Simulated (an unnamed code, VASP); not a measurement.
**Al2O3 (amorphous Al2O3) in two plane-wave programs**

One calculation is typed for both programs; each brings its own data sets. How far apart do they land? The cell is taken from a series of runs on this material, whose earlier steps may have relaxed, scaled, displaced or heated it; both programs get it as it stands.

Calculated with the unnamed code; plane waves, with VASP 6.6.1 beside it; RPBE.

### 1. The starting structure

The cell holds 155 atoms: 62 Al and 93 O. Its edges and angles: a = 12.051 Å, b = 12.051 Å, c = 12.051 Å, α = 90.0°, β = 90.0°, γ = 90.0°. As first built, before any earlier steps moved the atoms or strained the cell (in the runner's words): 155 atoms (62 Al, 93 O) placed at random at 3 g/cm^3, melted at 5000 K for 10 ps at fixed volume with the Morse and Coulomb pair potential with partial charges (Pedone, Malavasi, Menziani, Cormack and Segre, J. Phys. Chem. B 110, 11780 (2006)). Quenched from 5000 K to 300 K at 20 K/ps and fixed volume, held 5 ps, then minimised at fixed cell.

### 2. The unnamed code: single point, RPBE

The unnamed code runs on its default PAW (the set named soft_2) files.

With cell and atoms fixed, the geometry can't cause a difference; cores, projectors, grids and the points listed under the comparison can.

input.yaml

```yaml
crystal:
  lattice:
    - [12.051, 0.0, 0.0]
    - [0.0, 12.051, 0.0]
    - [0.0, 0.0, 12.051]
  atoms:
    - { symbol: Al, position: [0.35933, 0.75186, 0.57581] }
    - { symbol: Al, position: [0.81523, 0.85194, 0.52283] }
    - { symbol: Al, position: [0.44543, 0.1445, 0.70993] }
    - { symbol: Al, position: [0.79959, 0.29523, 0.62586] }
    - { symbol: Al, position: [0.97047, 0.66786, 0.4131] }
    - { symbol: Al, position: [0.54735, 0.55147, 0.92366] }
    - { symbol: Al, position: [0.66166, 0.38315, 0.47625] }
    - { symbol: Al, position: [0.84486, 0.92939, 0.0513] }
    - { symbol: Al, position: [0.20271, 0.10959, 0.82025] }
    - { symbol: Al, position: [0.79107, 0.86515, 0.79603] }
    - { symbol: Al, position: [0.79783, 0.29905, 0.91183] }
    - { symbol: Al, position: [0.16324, 0.51933, 0.93785] }
    - { symbol: Al, position: [0.2774, 0.49755, 0.56306] }
    - { symbol: Al, position: [0.31416, 0.89273, 0.16637] }
    - { symbol: Al, position: [0.15446, 0.38864, 0.37946] }
    - { symbol: Al, position: [0.77021, 0.86363, 0.2899] }
    - { symbol: Al, position: [0.41472, 0.75183, 0.82163] }
    - { symbol: Al, position: [0.41498, 0.36082, 0.36514] }
    - { symbol: Al, position: [0.37045, 0.66183, 0.06143] }
    - { symbol: Al, position: [0.60037, 0.90187, 0.91562] }
    - { symbol: Al, position: [0.26052, 0.36717, 0.77574] }
    - { symbol: Al, position: [0.54261, 0.93922, 0.17116] }
    - { symbol: Al, position: [0.97127, 0.7424, 0.67455] }
    - { symbol: Al, position: [0.84791, 0.08915, 0.85684] }
    - { symbol: Al, position: [0.40517, 0.60135, 0.35152] }
    - { symbol: Al, position: [0.05353, 0.16968, 0.44496] }
    - { symbol: Al, position: [0.00837, 0.48104, 0.58463] }
    - { symbol: Al, position: [0.40114, 0.01624, 0.93414] }
    - { symbol: Al, position: [0.22544, 0.8303, 0.92601] }
    - { symbol: Al, position: [0.66475, 0.64907, 0.44318] }
[... 119 atom lines left out ...]
    - { symbol: O, position: [0.53844, 0.67563, 0.37092] }
    - { symbol: O, position: [0.25472, 0.56753, 0.04885] }
    - { symbol: O, position: [0.53873, 0.31095, 0.44091] }
    - { symbol: O, position: [0.37889, 0.49855, 0.45684] }
    - { symbol: O, position: [0.49548, 0.845, 0.52052] }
    - { symbol: O, position: [0.52439, 0.02486, 0.66312] }
kpoints:
  mp_grid: { grid: [1, 1, 1] }
hamiltonian:
  xc: rpbe
scf:
  occupations: { method: fixed }
output:
  forces: true
  stress: true
  populations: true
  dos:
    method: { smearing: { sigma: 0.15 } }
    de: 0.1
    projected: { site_lists: { Al: [Al], O: [O] } }
  eigenvalues: true
  write_density: true
  write_potential: true
  volumetric_format: npy
```

On the command line:

```console
> dft run input.yaml --threads 4 --pin off --max-ram 8192MiB --backend cpu --events-out ev --progress --plain --runs-dir out
```

Numbers of over 12 decimals in the logs are rounded to 6 here.

Output:

```text
Engine: dft, aarch64-unknown-linux-gnu
Pseudopotentials: kind: paw
Pseudopotential: Al, paw, valence charge 3, recommended cutoff 420 eV (normal), Al.paw
Pseudopotential: O, paw, valence charge 6, recommended cutoff 420 eV (normal), O.paw
Functional definition: RPBE
  parameter kappa = 0.804
  parameter beta = 0.066725
  exchange = rpbe_x(kappa = kappa, mu = beta*pi^2/3)
  correlation = pbe_c(beta = beta)
Crystal: 155 atoms, lattice volume = 1750.126 Å³
Basis set: ecut = 420 eV, 34265 PW (Γ), exchange–correlation on 162×162×162 points (8 copies of the dense FFT grid, shifted against one another)
Bands: 527, of which v1, the nominal top of the filled ones, is band 372 counted from 1 (371 counted from 0)
Symmetry: 1 space group operations
Space group: P1 (ITA 1), of the structure as read, at distance tolerance 1.2e-4 Å
k-points: 1
Non-local potential: Al, projectors of the file, l = 0: 2, l = 1: 2, l = 2: 1
Non-local potential: O, projectors of the file, l = 0: 2, l = 1: 2, l = 2: 1
PAW form: soft (Blöchl's): semilocal exchange-correlation on the pseudo side does not see the compensation charge
PAW frozen core: Al, regenerated for the run's functional, and the local potential with it (the file was generated under x = pbe(κ = 0.804, μ = 0.219515), c = pbe(β = 0.066725))
PAW frozen core: O, regenerated for the run's functional, and the local potential with it (the file was generated under x = pbe(κ = 0.804, μ = 0.219515), c = pbe(β = 0.066725))
PAW one-centre angular grid: Al, 110 points (default); XC on 64 Gauss nodes
PAW one-centre angular grid: O, 110 points (default); XC on 64 Gauss nodes
Initial density: superposition of atomic densities (neutral atoms: chi_scale 0, normalization atom), corrected by the library's trained network
Initial wavefunctions: pseudopotential atomic-orbital guess
Functional: x = rpbe, c = pbe(β = 0.066725)
SCF iter   1: F=—  HF=-86647.829985 eV  |F-HF|=—  |Δ(HF+E_count)|=         —  Δρ=4.71e-3  dr2=4.47e-1  ethr=1.77e-3  ⟨swp⟩=5.0  Hψ=1889  notcnv=0  defer=151
preconditioner: auto → Resta (q_TF=auto, 2.366 Å⁻¹)  ε∞=3.4  [insulator: Δε(μ)=3.786 eV  Ē_g=15.659 eV  n_scr=388 (ndim 8)  ℏωp=24.2 eV  f_vac=0.041  ε∞_Penn≈3.4]
SCF iter   2: F=—  HF=-86647.758678 eV  |F-HF|=—  |Δ(HF+E_count)|=   7.13e-2  Δρ=2.35e-3  dr2=5.63e-2  ethr=6.00e-5  ⟨swp⟩=2.0  Hψ=832  notcnv=0  defer=153
SCF iter   3: F=—  HF=-86647.766096 eV  |F-HF|=—  |Δ(HF+E_count)|=   7.42e-3  Δρ=9.69e-4  dr2=1.78e-2  ethr=7.57e-6  ⟨swp⟩=4.0  Hψ=679  notcnv=0  defer=153
SCF iter   4: F=—  HF=-86647.770550 eV  |F-HF|=—  |Δ(HF+E_count)|=   4.45e-3  Δρ=2.47e-4  dr2=1.06e-3  ethr=2.40e-6  ⟨swp⟩=3.0  Hψ=669  notcnv=0  defer=153
SCF iter   5: F=—  HF=-86647.771290 eV  |F-HF|=—  |Δ(HF+E_count)|=   7.40e-4  Δρ=1.63e-4  dr2=4.09e-4  ethr=1.43e-7  ⟨swp⟩=2.0  Hψ=750  notcnv=0  defer=153
SCF iter   6: F=—  HF=-86647.771518 eV  |F-HF|=—  |Δ(HF+E_count)|=   2.28e-4  Δρ=2.88e-5  dr2=1.84e-5  ethr=5.49e-8  ⟨swp⟩=2.0  Hψ=679  notcnv=0  defer=150
SCF iter   7: F=—  HF=-86647.775111 eV  |F-HF|=—  |Δ(HF+E_count)|=   3.59e-3  Δρ=2.55e-5  dr2=8.32e-6  ethr=2.48e-9  ⟨swp⟩=2.0  Hψ=899  notcnv=0  defer=148
SCF iter   8: F=—  HF=-86647.775112 eV  |F-HF|=—  |Δ(HF+E_count)|=   1.12e-6  Δρ=8.77e-6  dr2=9.41e-7  ethr=1.12e-9  ⟨swp⟩=2.0  Hψ=745  notcnv=0  defer=148
SCF iter   9: F=—  HF=-86647.775113 eV  |F-HF|=—  |Δ(HF+E_count)|=   8.02e-7  Δρ=2.92e-6  dr2=1.14e-7  ethr=1.26e-10  ⟨swp⟩=2.0  Hψ=732  notcnv=0  defer=148
SCF iter  10: F=-86647.775113 eV  HF=-86647.775113 eV  |F-HF|=1.24e-8  |Δ(HF+E_count)|=   3.24e-8  Δρ=1.57e-6  dr2=3.30e-8  ethr=1.34e-11  ⟨swp⟩=21.0  Hψ=4871  notcnv=0
SCF 1 converged in 10 iterations: F = -86647.775113 eV  dr2 = 3.30e-8
  greatest PAW one-centre occupation: 0.867 electrons in one spin orbital (limit 2), on the O atom at site 124 (counted from 0), in its partial waves of l = 0
SCF converged after 10 iterations
Free energy (F): -86647.775113 eV
Harris-Foulkes:  -86647.775113 eV  (|F-HF|=1.24e-8)
Internal energy: -86647.775113 eV  (E = F + TS)
E sigma→0 (E₀):  -86647.775113 eV
Fermi energy:    4.958505 eV
--- Per-component energies (eV) ---
  E_band       = -1225.828798
  E_kinetic    = 18158.857865
  E_local      = -40993.133530  (includes V_loc(G=0)·N_el)
  E_nonlocal   = 4947.502530
  E_hartree    = 15454.632546
  E_xc         = -9477.775956
  E_vxc        = -10705.454504  (∫ρ·V_xc dr)
  E_paw        = -44028.860366  (= ΣΔE_a)
  E_vpaw       = -3543.092841  (= ΣTr[D̂ρ^β])
  E_aug_tail   = 0.231368  (compensation charges beyond the density's cutoff)
  E_ewald      = -30706.215547
  E_core_change = -3.014023  (= ΣΔE_core)
  E_smearing   = -0.000000  (= −TS)
  E_closure    = -0.000000  (closes the sum)
  Σ components = -86647.775113   (vs F -86647.775113, Δ=0.00e0)
--- Forces (eV/Å), atoms counted from 1 ---
[...]
-1.118502       1.837916       0.389660
       -0.475319       0.389668       2.388552
  P = ⅓ Tr σ = 2.7366 GPa (27.366 kbar)
--- Band table (eV) ---
  k-point 0: bands = [... 368 lower, 4.8311, 4.8774, 4.9140, 4.9585, 8.6785, 10.1547, 10.3269, 10.3915, ... 151 higher]
--- Löwdin populations: 155 sites ---
  site symbol       q [e]
     0     Al      1.6266
     1     Al      1.6912
     2     Al      1.6348
     3     Al      1.6408
     4     Al      1.6269
     5     Al      1.5934
     6     Al      1.5870
     7     Al      1.6255
     8     Al      1.6452
     9     Al      1.6784
    10     Al      1.6418
    11     Al      1.6159
    12     Al      1.6070
    13     Al      1.6081
    14     Al      1.6138
    15     Al      1.6837
    16     Al      1.6053
    17     Al      1.6281
    18     Al      1.6047
    19     Al      1.6608
    20     Al      1.6359
    21     Al      1.6574
    22     Al      1.6342
    23     Al      1.6292
[...]
147      O      6.8425
   148      O      6.8441
   149      O      6.8444
   150      O      6.8490
   151      O      6.8377
   152      O      6.8512
   153      O      6.8133
   154      O      6.8491
  spilling = 0.008335 (of n_electrons = 744.000000)
```

Wall time 57 s (4 threads of Arm Neoverse V1, shared host); peak memory 2.5 GiB.

### 3. VASP: single point, RPBE

The same cell, functional and mesh now go to VASP, with its own data sets.

Lines of VASP's logs that name or quote its potential files are left out.

INCAR

```
SYSTEM = Al2O3
PREC = Accurate
ENCUT = 600
EDIFF = 1E-06
NELM = 120
ISMEAR = 0
SIGMA = 0.01
LREAL = Auto
ALGO = Normal
GGA = RP
NBANDS = 480
LORBIT = 11
LWAVE = .FALSE.
LCHARG = .FALSE.
ISIF = 2
LASPH = .TRUE.
GGA_COMPAT = .FALSE.
EFERMI = MIDGAP
```

POSCAR

```
Al2O3
1.0
   12.0510000000      0.0000000000      0.0000000000
    0.0000000000     12.0510000000      0.0000000000
    0.0000000000      0.0000000000     12.0510000000
Al O
62 93
Direct
    0.3593300000      0.7518600000      0.5758100000
    0.8152300000      0.8519400000      0.5228300000
    0.4454300000      0.1445000000      0.7099300000
    0.7995900000      0.2952300000      0.6258600000
    0.9704700000      0.6678600000      0.4131000000
    0.5473500000      0.5514700000      0.9236600000
    0.6616600000      0.3831500000      0.4762500000
    0.8448600000      0.9293900000      0.0513000000
    0.2027100000      0.1095900000      0.8202500000
    0.7910700000      0.8651500000      0.7960300000
    0.7978300000      0.2990500000      0.9118300000
    0.1632400000      0.5193300000      0.9378500000
    0.2774000000      0.4975500000      0.5630600000
    0.3141600000      0.8927300000      0.1663700000
    0.1544600000      0.3886400000      0.3794600000
    0.7702100000      0.8636300000      0.2899000000
    0.4147200000      0.7518300000      0.8216300000
    0.4149800000      0.3608200000      0.3651400000
    0.3704500000      0.6618300000      0.0614300000
    0.6003700000      0.9018700000      0.9156200000
    0.2605200000      0.3671700000      0.7757400000
    0.5426100000      0.9392200000      0.1711600000
    0.9712700000      0.7424000000      0.6745500000
    0.8479100000      0.0891500000      0.8568400000
    0.4051700000      0.6013500000      0.3515200000
    0.0535300000      0.1696800000      0.4449600000
    0.0083700000      0.4810400000      0.5846300000
    0.4011400000      0.0162400000      0.9341400000
    0.2254400000      0.8303000000      0.9260100000
    0.6647500000      0.6490700000      0.4431800000
[... 119 atom lines left out ...]
    0.5384400000      0.6756300000      0.3709200000
    0.2547200000      0.5675300000      0.0488500000
    0.5387300000      0.3109500000      0.4409100000
    0.3788900000      0.4985500000      0.4568400000
    0.4954800000      0.8450000000      0.5205200000
    0.5243900000      0.0248600000      0.6631200000
```

KPOINTS

```
Automatic mesh
0
Gamma
1 1 1
0 0 0
```

Potentials, in the order of the species: Al and O (PBE family, release 64).

On the command line:

```console
> export OMP_NUM_THREADS=3
> mpirun -np 1 vasp_gam
```

Output:

```text
[banner, memory and clock lines left out]
running    1 mpi-ranks, on    1 nodes
[...]
Offloading initialized ...    1 GPUs detected
[...]
|                                                                             |
|               ----> ADVICE to this user running VASP <----                  |
|                                                                             |
|     You enforced a specific xc type in the INCAR file but a different       |
|     [... a line on the potential file left out ...]
|     I HOPE YOU KNOW WHAT YOU ARE DOING!                                     |
|                                                                             |

 LDA part: xc-table for (Slater+PW92), standard interpolation
 POSCAR, INCAR and KPOINTS ok, starting setup
[...]
entering main loop
       N       E                     dE             d eps       ncg     rms          rms(c)
DAV:   1     0.694591498373E+04    0.69459E+04   -0.46817E+05   960   0.171E+03
DAV:   2    -0.601229643465E+03   -0.75471E+04   -0.72633E+04  1184   0.380E+02
DAV:   3    -0.123271528906E+04   -0.63149E+03   -0.62676E+03  1136   0.115E+02
DAV:   4    -0.124498874825E+04   -0.12273E+02   -0.12222E+02  1120   0.175E+01
[...]
DAV:  16    -0.108511076851E+04   -0.10121E-04   -0.14090E-04  1088   0.269E-02    0.171E-02
DAV:  17    -0.108511076819E+04    0.31408E-06   -0.59737E-05  1144   0.157E-02    0.733E-03
DAV:  18    -0.108511076853E+04   -0.33931E-06   -0.62858E-06  1088   0.463E-03
   1 F= -.10851108E+04 E0= -.10851108E+04  d E =0.000000E+00
```

Hardware: 1 × NVIDIA H100 80GB HBM3 (shared with other runs) with 1 MPI rank × 3 threads of AMD EPYC 7R13 (Zen 3), shared host.

From OUTCAR (step 3):

```text
  FREE ENERGIE OF THE ION-ELECTRON SYSTEM (eV)
  ---------------------------------------------------
  free  energy   TOTEN  =     -1085.1107685324 eV

  energy  without entropy=    -1085.1107685324  energy(sigma->0) =    -1085.11076853
```

The run ends at a pressure of 1.96 GPa, with forces up to 0.044 eV/Å.

### 4. Differences

Known differences besides the potentials themselves: fixed occupations in the unnamed code, narrow Gaussian smearing in VASP; the cutoff is 420 eV in the unnamed code and 600 eV in VASP (PREC = Accurate, projectors in real space); the unnamed code makes its cores anew for this functional, VASP keeps those of its PBE data sets. Total energies have different zeros and are not compared.

Compared:

| quantity | unnamed code | VASP | difference |
| --- | --- | --- | --- |
| pressure (GPa) | 2.74 | 1.96 | +0.77 |
| gap on the k mesh (eV) | 3.720 | 3.712 | +0.008 |

The largest component of a force difference here is 34 meV/Å. A gap on the mesh is an upper bound, since the band edges may lie between its points.

### 5. Results

| Item | Value |
| --- | --- |
| difference in gap on the k mesh (single point, RPBE) | 0.0081 eV |
| r.m.s. force difference (single point, RPBE) | 10.0 meV/Å |
| difference in pressure (single point, RPBE) | 0.77 GPa |

In words: The r.m.s. force difference is 10.0 meV/Å (single point, RPBE), within the 12 meV/Å picked in this series as the mark of a large difference. How closely two codes agree says nothing of how well the functional describes the real material.

[Lines on the potential files, build, host, timing and source positions are cut from VASP's logs without a mark.]

[Logs are printed without paths, hosts, clocks, repeated set-up lines and the standing remarks that a program may print on its own settings, such as how far it seeks lower states.]

[Hosts, paths, dates, database ids (printed as entryN), source tags and the programs' standing remarks are cut or masked in the printed files.]

[VASP runs that did not converge can be left out without a line of their own.]
